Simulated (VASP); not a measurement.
# Ga: structure and properties in VASP

What structure does Ga take at this level, and what are its properties? The steps: full relaxation (rev-vdW-DF2), second relaxation, density, ELF and potential (rev-vdW-DF2), bands along the symmetry lines (rev-vdW-DF2), total and projected DOS (rev-vdW-DF2) and electric field gradients (rev-vdW-DF2). The start is a cell from a database of measured crystal structures.

Main program and level: VASP 6.6.1; rev-vdW-DF2; plane waves and PAW (Ga_d).

**1. The structure**

Before any relaxation, the start is as follows. The structure is orthorhombic, space group Cmce (No. 64). The conventional cell has a = 4.511 Å, b = 7.645 Å, c = 4.517 Å, α = 90.00°, β = 90.00°, γ = 90.00°. Ga has 5 Ga at 2.44 to 2.74 Å nearest.

Structure file:

```xyz
4
Lattice="2.2553 -3.8224 0.0000 2.2553 3.8224 0.0000 0.0000 0.0000 4.5167" Properties=species:S:1:pos:R:3 pbc="T T T"
Ga    2.2553   -2.6566    4.1621
Ga    2.2553    1.1658    2.6129
Ga    2.2553    2.6566    0.3546
Ga    2.2553   -1.1658    1.9038
```

**2. Full relaxation (rev-vdW-DF2)**

Properties are meant for the cell that this level of theory prefers, so cell and atoms are relaxed first (ISIF = 3) until forces and stress are small; EDIFFG sets the threshold. rev-vdW-DF2 revises the exchange of vdW-DF2 for solids. LUSE_VDW switches on a nonlocal correlation term for dispersion.

Contents of INCAR:

```
SYSTEM = Ga
PREC = Accurate
ENCUT = 400
EDIFF = 1E-06
NELM = 100
ISMEAR = 1
SIGMA = 0.2
LREAL = .FALSE.
ALGO = Normal
GGA = MK
AGGAC = 0
LUSE_VDW = .TRUE.
PARAM1 = 0.1234
PARAM2 = 0.711357
ZAB_VDW = -1.8867
LASPH = .TRUE.
NBANDS = 32
LORBIT = 11
LWAVE = .FALSE.
LCHARG = .FALSE.
KPAR = 4
IBRION = 2
NSW = 60
ISIF = 3
EDIFFG = -0.01
```

Contents of POSCAR:

```
Ga
1.0
    2.2553500000     -3.8224000000      0.0000000000
    2.2553500000      3.8224000000      0.0000000000
    0.0000000000      0.0000000000      4.5167000000
Ga
4
Direct
    0.8475000000      0.1525000000      0.9215000000
    0.3475000000      0.6525000000      0.5785000000
    0.1525000000      0.8475000000      0.0785000000
    0.6525000000      0.3475000000      0.4215000000
```

Contents of KPOINTS:

```
Automatic mesh
0
Gamma
5 5 4
0 0 0
```

The projector-augmented-wave data sets are Ga_d (PBE family, release 64).

Launch:

```
$ mpirun -np 4 vasp_std
```

Output:

```text
[banner, memory and clock lines left out]
running    4 mpi-ranks, on    1 nodes
 distrk:  each k-point on    1 cores,    4 groups
 distr:  one band on    1 cores,    1 groups

 POSCAR found type information on POSCAR Ga
 POSCAR found :  1 types and       4 ions
|                                                                             |
|               ----> ADVICE to this user running VASP <----                  |
|                                                                             |
|     You have switched on vdW-DFT.                                           |
|     This routine was written and supplied by Jiri Klimes. We recommend      |
|     that you carefully read and cite the following publications:            |
|       J. Klimes, D.R. Bowler, A. Michelides                                 |
|          J. Phys.: Cond Matt. 22 022201 (2010)                              |
|       J. Klimes, D.R. Bowler, A. Michelides                                 |
|          Phys. Rev. B. 83, 195131 (2011)                                    |
|     and references therein.                                                 |
|                                                                             |

|                                                                             |
|               ----> ADVICE to this user running VASP <----                  |
|                                                                             |
|     You enforced a specific xc type in the INCAR file but a different       |
|     [... a line on the potential file left out ...]
|     I HOPE YOU KNOW WHAT YOU ARE DOING!                                     |
|                                                                             |

 LDA part: xc-table for (Slater+PW92), standard interpolation
 POSCAR, INCAR and KPOINTS ok, starting setup
 FFT: planning ... GRIDC
 FFT: planning ... GRID_SOFT
 FFT: planning ... GRID
 WAVECAR not read
 entering main loop
       N       E                     dE             d eps       ncg     rms          rms(c)
DAV:   1     0.342196417444E+03    0.34220E+03   -0.22499E+04  1792   0.263E+03
DAV:   2     0.378855492781E+02   -0.30431E+03   -0.29811E+03  1824   0.510E+02
DAV:   3     0.120356921708E+01   -0.36682E+02   -0.36395E+02  2008   0.140E+02
DAV:   4     0.255135921740E+00   -0.94843E+00   -0.94673E+00  1824   0.274E+01
DAV:   5     0.233040252959E+00   -0.22096E-01   -0.22093E-01  2176   0.410E+00    0.249E+00
DAV:   6     0.321442471050E+00    0.88402E-01   -0.19951E-01  2088   0.621E+00    0.136E+00
DAV:   7     0.340917510817E+00    0.19475E-01   -0.59744E-02  2480   0.275E+00    0.298E-01
DAV:   8     0.341864530958E+00    0.94702E-03   -0.14448E-02  1864   0.132E+00    0.483E-02
DAV:   9     0.341694213959E+00   -0.17032E-03   -0.11166E-03  2056   0.368E-01    0.267E-02
DAV:  10     0.341688883469E+00   -0.53305E-05   -0.21092E-04  2000   0.167E-01    0.577E-03
DAV:  11     0.341686645381E+00   -0.22381E-05   -0.34496E-05  2000   0.700E-02    0.495E-03
DAV:  12     0.341687178432E+00    0.53305E-06   -0.10854E-05  1976   0.400E-02    0.783E-04
DAV:  13     0.341687123813E+00   -0.54619E-07   -0.94064E-07  1136   0.971E-03
   1 F= 0.34168712E+00 E0= 0.34234857E+00  d E =0.341687E+00
 curvature:   0.00 expect dE= 0.000E+00 dE for cont linesearch  0.000E+00
 trial: gam= 0.00000 g(F)=  0.457E-01 g(S)=  0.131E-01 ort = 0.000E+00 (trialstep = 0.100E+01)
 search vector abs. value=  0.587E-01
 bond charge predicted
       N       E                     dE             d eps       ncg     rms          rms(c)
DAV:   1     0.230289766316E+00   -0.11140E+00   -0.10888E+01  2096   0.247E+01    0.206E+00
DAV:   2     0.285532626080E+00    0.55243E-01   -0.57158E-01  1992   0.922E+00    0.105E+00
DAV:   3     0.313672448232E+00    0.28140E-01   -0.70771E-02  2552   0.249E+00    0.250E-01
DAV:   4     0.314503051886E+00    0.83060E-03   -0.13978E-02  1840   0.101E+00    0.694E-02
DAV:   5     0.314629018110E+00    0.12597E-03   -0.85950E-04  2096   0.240E-01    0.186E-02
DAV:   6     0.314625114559E+00   -0.39036E-05   -0.95211E-05  2024   0.738E-02    0.628E-03
DAV:   7     0.314625080518E+00   -0.34041E-07   -0.77231E-06  2152   0.264E-02
   2 F= 0.31462508E+00 E0= 0.31610444E+00  d E =-.270620E-01
[... from here on, the cycles between the ionic steps are left out ...]
   3 F= 0.31459119E+00 E0= 0.31604464E+00  d E =-.270959E-01
   4 F= 0.31076813E+00 E0= 0.31251312E+00  d E =-.382307E-02
   5 F= 0.30632618E+00 E0= 0.30742835E+00  d E =-.826501E-02
   6 F= 0.30631370E+00 E0= 0.30721129E+00  d E =-.827750E-02
   7 F= 0.30532500E+00 E0= 0.30586283E+00  d E =-.988696E-03
   8 F= 0.30531778E+00 E0= 0.30583928E+00  d E =-.995917E-03
   9 F= 0.30434796E+00 E0= 0.30489457E+00  d E =-.969815E-03
  10 F= 0.30323323E+00 E0= 0.30382569E+00  d E =-.208455E-02
  11 F= 0.30316655E+00 E0= 0.30377563E+00  d E =-.666789E-04
  12 F= 0.30312576E+00 E0= 0.30372991E+00  d E =-.107472E-03
  13 F= 0.30306931E+00 E0= 0.30366644E+00  d E =-.564481E-04
  14 F= 0.30303977E+00 E0= 0.30363422E+00  d E =-.859854E-04
  15 F= 0.30303865E+00 E0= 0.30363397E+00  d E =-.871111E-04
  16 F= 0.30303726E+00 E0= 0.30361802E+00  d E =-.138285E-05
  17 F= 0.30303111E+00 E0= 0.30360842E+00  d E =-.753967E-05
 curvature:  -0.29 expect dE=-0.836E-05 dE for cont linesearch -0.659E-05
 ZBRENT: increasing intervall
 opt :   0.6751  next Energy=     0.303014 (dE=-0.244E-04)
 bond charge predicted
       N       E                     dE             d eps       ncg     rms          rms(c)
DAV:   1     0.302984676227E+00   -0.46315E-04   -0.62645E-04  2152   0.259E-01    0.382E-02
DAV:   2     0.303010591957E+00    0.25916E-04   -0.91630E-05  2112   0.137E-01    0.196E-02
DAV:   3     0.303020875488E+00    0.10284E-04   -0.92712E-06  2192   0.415E-02    0.458E-03
DAV:   4     0.303021327732E+00    0.45224E-06   -0.51210E-06  1680   0.186E-02
  18 F= 0.30302133E+00 E0= 0.30359121E+00  d E =-.173183E-04
 curvature:  -0.74 expect dE=-0.121E-04 dE for cont linesearch -0.761E-05
 trial: gam=-0.21647 g(F)=  0.181E-05 g(S)=  0.145E-04 ort = 0.359E-04 (trialstep = 0.439E+00)
 search vector abs. value=  0.667E-05
 reached required accuracy - stopping structural energy minimisation
```

It took 9.2 min on 4 MPI ranks of Intel Xeon Platinum 8259CL at 2.50GHz (Skylake/Cascade Lake), shared host; peak memory 1.6 GiB.

Lines that name or quote the potential files are left out of all logs, and their timing lines are given in words.

From OUTCAR (step 2):

```text
ion  position               nearest neighbor table
   1  0.847  0.153  0.922-   3 2.44   4 2.71   4 2.71   2 2.74   2 2.74   3 2.79   3 2.79
   2  0.347  0.653  0.578-   4 2.44   3 2.71   3 2.71   1 2.74   1 2.74   4 2.79   4 2.79
   3  0.153  0.847  0.078-   1 2.44   2 2.71   2 2.71   4 2.74   4 2.74   1 2.79   1 2.79
   4  0.653  0.347  0.422-   2 2.44   1 2.71   1 2.71   3 2.74   3 2.74   2 2.79   2 2.79

  LATTYP: Found a base centered orthorhombic cell.
 ALAT       =     4.5107000000
 B/A-ratio  =     1.6948145521
 C/A-ratio  =     1.0013301705

 Subroutine GETGRP returns: Found  8 space group operations
 (whereof  4 operations were pure point group operations)

The static configuration has the point symmetry C_2h.
 The point group associated with its full space group is D_2h.

 Found     27 irreducible k-points:

   k-points           NKPTS =     27   k-points in BZ     NKDIM =     27   number of bands    NBANDS=     32

   dimension x,y,z NGX =    30 NGY =   30 NGZ =   30
   dimension x,y,z NGXF=    60 NGYF=   60 NGZF=   60

   ENCUT  =  400.0 eV  29.40 Ry    5.42 a.u.   7.24  7.24  7.37*2*pi/ulx,y,z

   NELECT =      52.0000    total number of electrons

 k-points in reciprocal lattice and weights: Automatic mesh
   0.00000000  0.00000000  0.00000000       0.010
   0.20000000 -0.00000000  0.00000000       0.040
   0.40000000  0.00000000  0.00000000       0.040
   0.20000000  0.20000000  0.00000000       0.020
   0.40000000  0.20000000  0.00000000       0.040
  -0.40000000  0.20000000  0.00000000       0.040
  -0.20000000  0.20000000  0.00000000       0.020
   0.40000000  0.40000000  0.00000000       0.020
  -0.40000000  0.40000000  0.00000000       0.020
[...]
0.40000000  0.40000000  0.50000000       0.020
  -0.40000000  0.40000000  0.50000000       0.020

 average (electrostatic) potential at core
       1 -65.3816       2 -65.3816       3 -65.3816       4 -65.3816

 E-fermi :   4.8206

 k-point     1 :       0.0000    0.0000    0.0000
  band No.  band energies     occupation
    ...
     22       0.6170      2.00000
     23       1.1620      2.00000
     24       2.8396      2.00000
     25       3.0978      2.00000
     26       4.3356      2.00322
     27       5.7007     -0.00000
     28       5.9222     -0.00000
     29       5.9991     -0.00000
     30       9.7774      0.00000
     31      10.2722      0.00000
    ...

 k-point     2 :       0.2000   -0.0000    0.0000
  band No.  band energies     occupation
    ...
     22      -0.2113      2.00000
     23       1.0511      2.00000
     24       1.3702      2.00000
     25       3.5405      2.00000
     26       4.0217      2.00000
     27       5.8785     -0.00000
     28       7.2530     -0.00000
     29       7.9697     -0.00000
     30       8.2768     -0.00000
     31       9.1118      0.00000
    ...

 k-point     3 :       0.4000    0.0000    0.0000
  band No.  band energies     occupation
    ...
     22      -2.6912      2.00000
     23       1.3257      2.00000
     24       1.5371      2.00000
     25       3.3499      2.00000
     26       3.5280      2.00000
     27       5.9755     -0.00000
     28       6.1000     -0.00000
     29       8.3951     -0.00000
     30       9.1748      0.00000
     31       9.9692      0.00000
    ...

Total vdW correction in eV:      9.8333982

  Total        0.0335499      0.0083377      0.0030262      0.0000000     -0.0000000      0.0000000
  in kB        0.6832841      0.1698069      0.0616323      0.0000000     -0.0000000      0.0000000
  external PRESSURE =       0.3049078 kB  Pullay stress =       0.0000000 kB

  energy-cutoff  :      400.00
  volume of cell :       78.67
      direct lattice vectors                 reciprocal lattice vectors
     2.288869700 -3.797880940  0.000000000     0.218448433 -0.131652363 -0.000000000
     2.288869700  3.797880940 -0.000000000     0.218448433  0.131652363  0.000000000
     0.000000000 -0.000000000  4.524890512     0.000000000  0.000000000  0.220999822

 POSITION                                       TOTAL-FORCE (eV/Angst)
 -----------------------------------------------------------------------------------
      2.28887     -2.60456      4.12638         0.000000      0.002993     -0.000652
      2.28887      1.19332      2.66096         0.000000      0.002993      0.000652
      2.28887      2.60456      0.39851         0.000000     -0.002993      0.000652
      2.28887     -1.19332      1.86393         0.000000     -0.002993     -0.000652
 -----------------------------------------------------------------------------------
    total drift:                                0.000000      0.000000      0.000000

  FREE ENERGIE OF THE ION-ELECTRON SYSTEM (eV)
  ---------------------------------------------------
  free  energy   TOTEN  =         0.3030213277 eV

  energy  without entropy=        0.3047309834  energy(sigma->0) =        0.30359121

Total vdW correction in eV:      9.8333950

 reached required accuracy - stopping structural energy minimisation

 total charge
# of ion       s       p       d       tot
------------------------------------------
    1        0.970   0.704   9.957  11.631
    2        0.970   0.704   9.957  11.631
    3        0.970   0.704   9.957  11.631
    4        0.970   0.704   9.957  11.631
--------------------------------------------------
tot          3.880   2.816  39.828  46.524

[... 3 further parts left out ...]
```

CONTCAR:

```
Ga
   1.00000000000000
     2.2888697001442471   -3.7978809399102089    0.0000000000000000
     2.2888697001442471    3.7978809399102089   -0.0000000000000000
     0.0000000000000000   -0.0000000000000000    4.5248905121965262
  Ga
     4
Direct
     0.8428968955862387    0.1571031044137612    0.9119289388165019
     0.3428968955862387    0.6571031044137613    0.5880710611834981
     0.1571031044137612    0.8428968955862387    0.0880710611834979
     0.6571031044137613    0.3428968955862387    0.4119289388165022
```

The k-mesh is coarse for a metal. The PAW data sets were made with PBE, which is usual practice but a small mismatch for other functionals. The run keeps the 8 symmetry operations of its start, so it cannot find a distortion of lower symmetry.

The steps of the relaxation:

```
step  energy less that of the first step (eV)  largest force (eV/Å)  pressure (GPa)  volume (Å³)
   1                                   0.0000                0.4864            0.61        77.88
   2                                  -0.0271                0.0537           -0.06        78.71
   3                                  -0.0271                0.0658           -0.07        78.68
   4                                  -0.0309                0.0559            0.00        78.65
   5                                  -0.0354                0.0556            0.17        78.55
   6                                  -0.0354                0.0562            0.18        78.54
   7                                  -0.0364                0.0543           -0.11        78.90
   8                                  -0.0364                0.0552           -0.10        78.92
   9                                  -0.0373                0.0405           -0.08        78.82
  10                                  -0.0385                0.0106            0.00        78.54
  11                                  -0.0385                0.0059            0.14        78.49
  12                                  -0.0386                0.0081            0.20        78.51
  13                                  -0.0386                0.0059            0.12        78.60
  14                                  -0.0386                0.0053            0.08        78.62
  15                                  -0.0386                0.0060            0.08        78.62
  16                                  -0.0387                0.0037           -0.04        78.65
  17                                  -0.0387                0.0035            0.04        78.65
  18                                  -0.0387                0.0031            0.03        78.67
```

```
conventional cell, symmetrised  before  after  change
                         a (Å)   4.511  4.578  +1.5 %
                         b (Å)   7.645  7.596  -0.6 %
                         c (Å)   4.517  4.525  +0.2 %
              volume (Å³/atom)   19.47  19.67  +1.0 %
```

The atoms that moved most (Å, as changes of fractional coordinates times the final cell):

```
atom     dx      dy      dz  length
 Ga3  0.000  -0.035   0.043   0.056
 Ga1  0.000   0.035  -0.043   0.056
 Ga4  0.000  -0.035  -0.043   0.056
 Ga2  0.000   0.035   0.043   0.056
```

The relaxed structure:

```xyz
4
Lattice="2.2889 -3.7979 0.0000 2.2889 3.7979 0.0000 0.0000 0.0000 4.5249" Properties=species:S:1:pos:R:3 pbc="T T T"
Ga    2.2889   -2.6046    4.1264
Ga    2.2889    1.1933    2.6610
Ga    2.2889    2.6046    0.3985
Ga    2.2889   -1.1933    1.8639
```

This step gave:

- electrons: 52
- bands: 32
- irreducible k-points: 27
- symmetry operations: 8
- free energy (TOTEN): 0.3030 eV
- energy at zero smearing: 0.3036 eV
- Fermi energy: 4.821 eV
- pressure: 0.03049 GPa
- metallic: yes
- SCF cycles over all ionic steps: 106

It ends with a largest force of 0.003 eV/Å and a pressure of 0.03 GPa. The volume lies +1.0 % from that of the database's start.

(Part 1 of 4 ends here.)

[Lines on the potential files, build, host, timing and source positions are cut from VASP's logs without a mark.]

[Logs are printed without paths, hosts, clocks, repeated set-up lines and the standing remarks that a program may print on its own settings, such as how far it seeks lower states.]

[Hosts, paths, dates, database ids (printed as entryN), source tags and the programs' standing remarks are cut or masked in the printed files.]

[A measured line is paired with the nearest computed mode of its activity, which favours agreement.]

[In band tables of VASP the shares of atoms and orbitals are scaled to a sum of 1 inside the atoms' spheres.]
